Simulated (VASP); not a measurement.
Data:

```
BaO
1.0
    0.00000     2.78502     2.78502
    2.78502     0.00000     2.78502
    2.78502     2.78502     0.00000
Ba O
1 1
Cartesian
  0.00000   0.00000   0.00000
  2.78502   2.78502   2.78502
```

Level of theory: SCAN meta-GGA, VASP's PBE PAW potentials (set 64) (plane waves; VASP). Settings: 520 eV cut-off, 9×9×9 Γ-centred mesh, tetrahedra with Blöchl corrections, potentials Ba_sv O.

Unless said otherwise, spin-orbit coupling is left out, though it shifts the bands of the heavy elements here.

Problem. Give the energies of bands 6 to 11 at the high-symmetry points, in eV from the valence-band maximum.

Solution. 
| band | Γ | X | U | L | W |
|---|---|---|---|---|---|
| 6 | -0.33 | -0.15 | -0.89 | -1.92 | -1.27 |
| 7 | -0.33 | -0.15 | -0.71 | -1.41 | -0.20 |
| 8 | -0.33 | 0.00 | -0.14 | -1.41 | -0.20 |
| 9 | 3.95 | 2.34 | 3.78 | 5.27 | 4.98 |
| 10 | 5.12 | 6.53 | 6.94 | 7.61 | 4.98 |
| 11 | 5.12 | 9.58 | 7.56 | 7.61 | 7.42 |

The gap is direct, 2.34 eV, from the valence maximum at X to the conduction minimum at X.

Measured: gap 4.40 eV (computed value off by -2.06 eV), as given by Abedi et al., (2022), arXiv:2211.14644.

The compound is BaO in the rock salt structure. It was relaxed first.
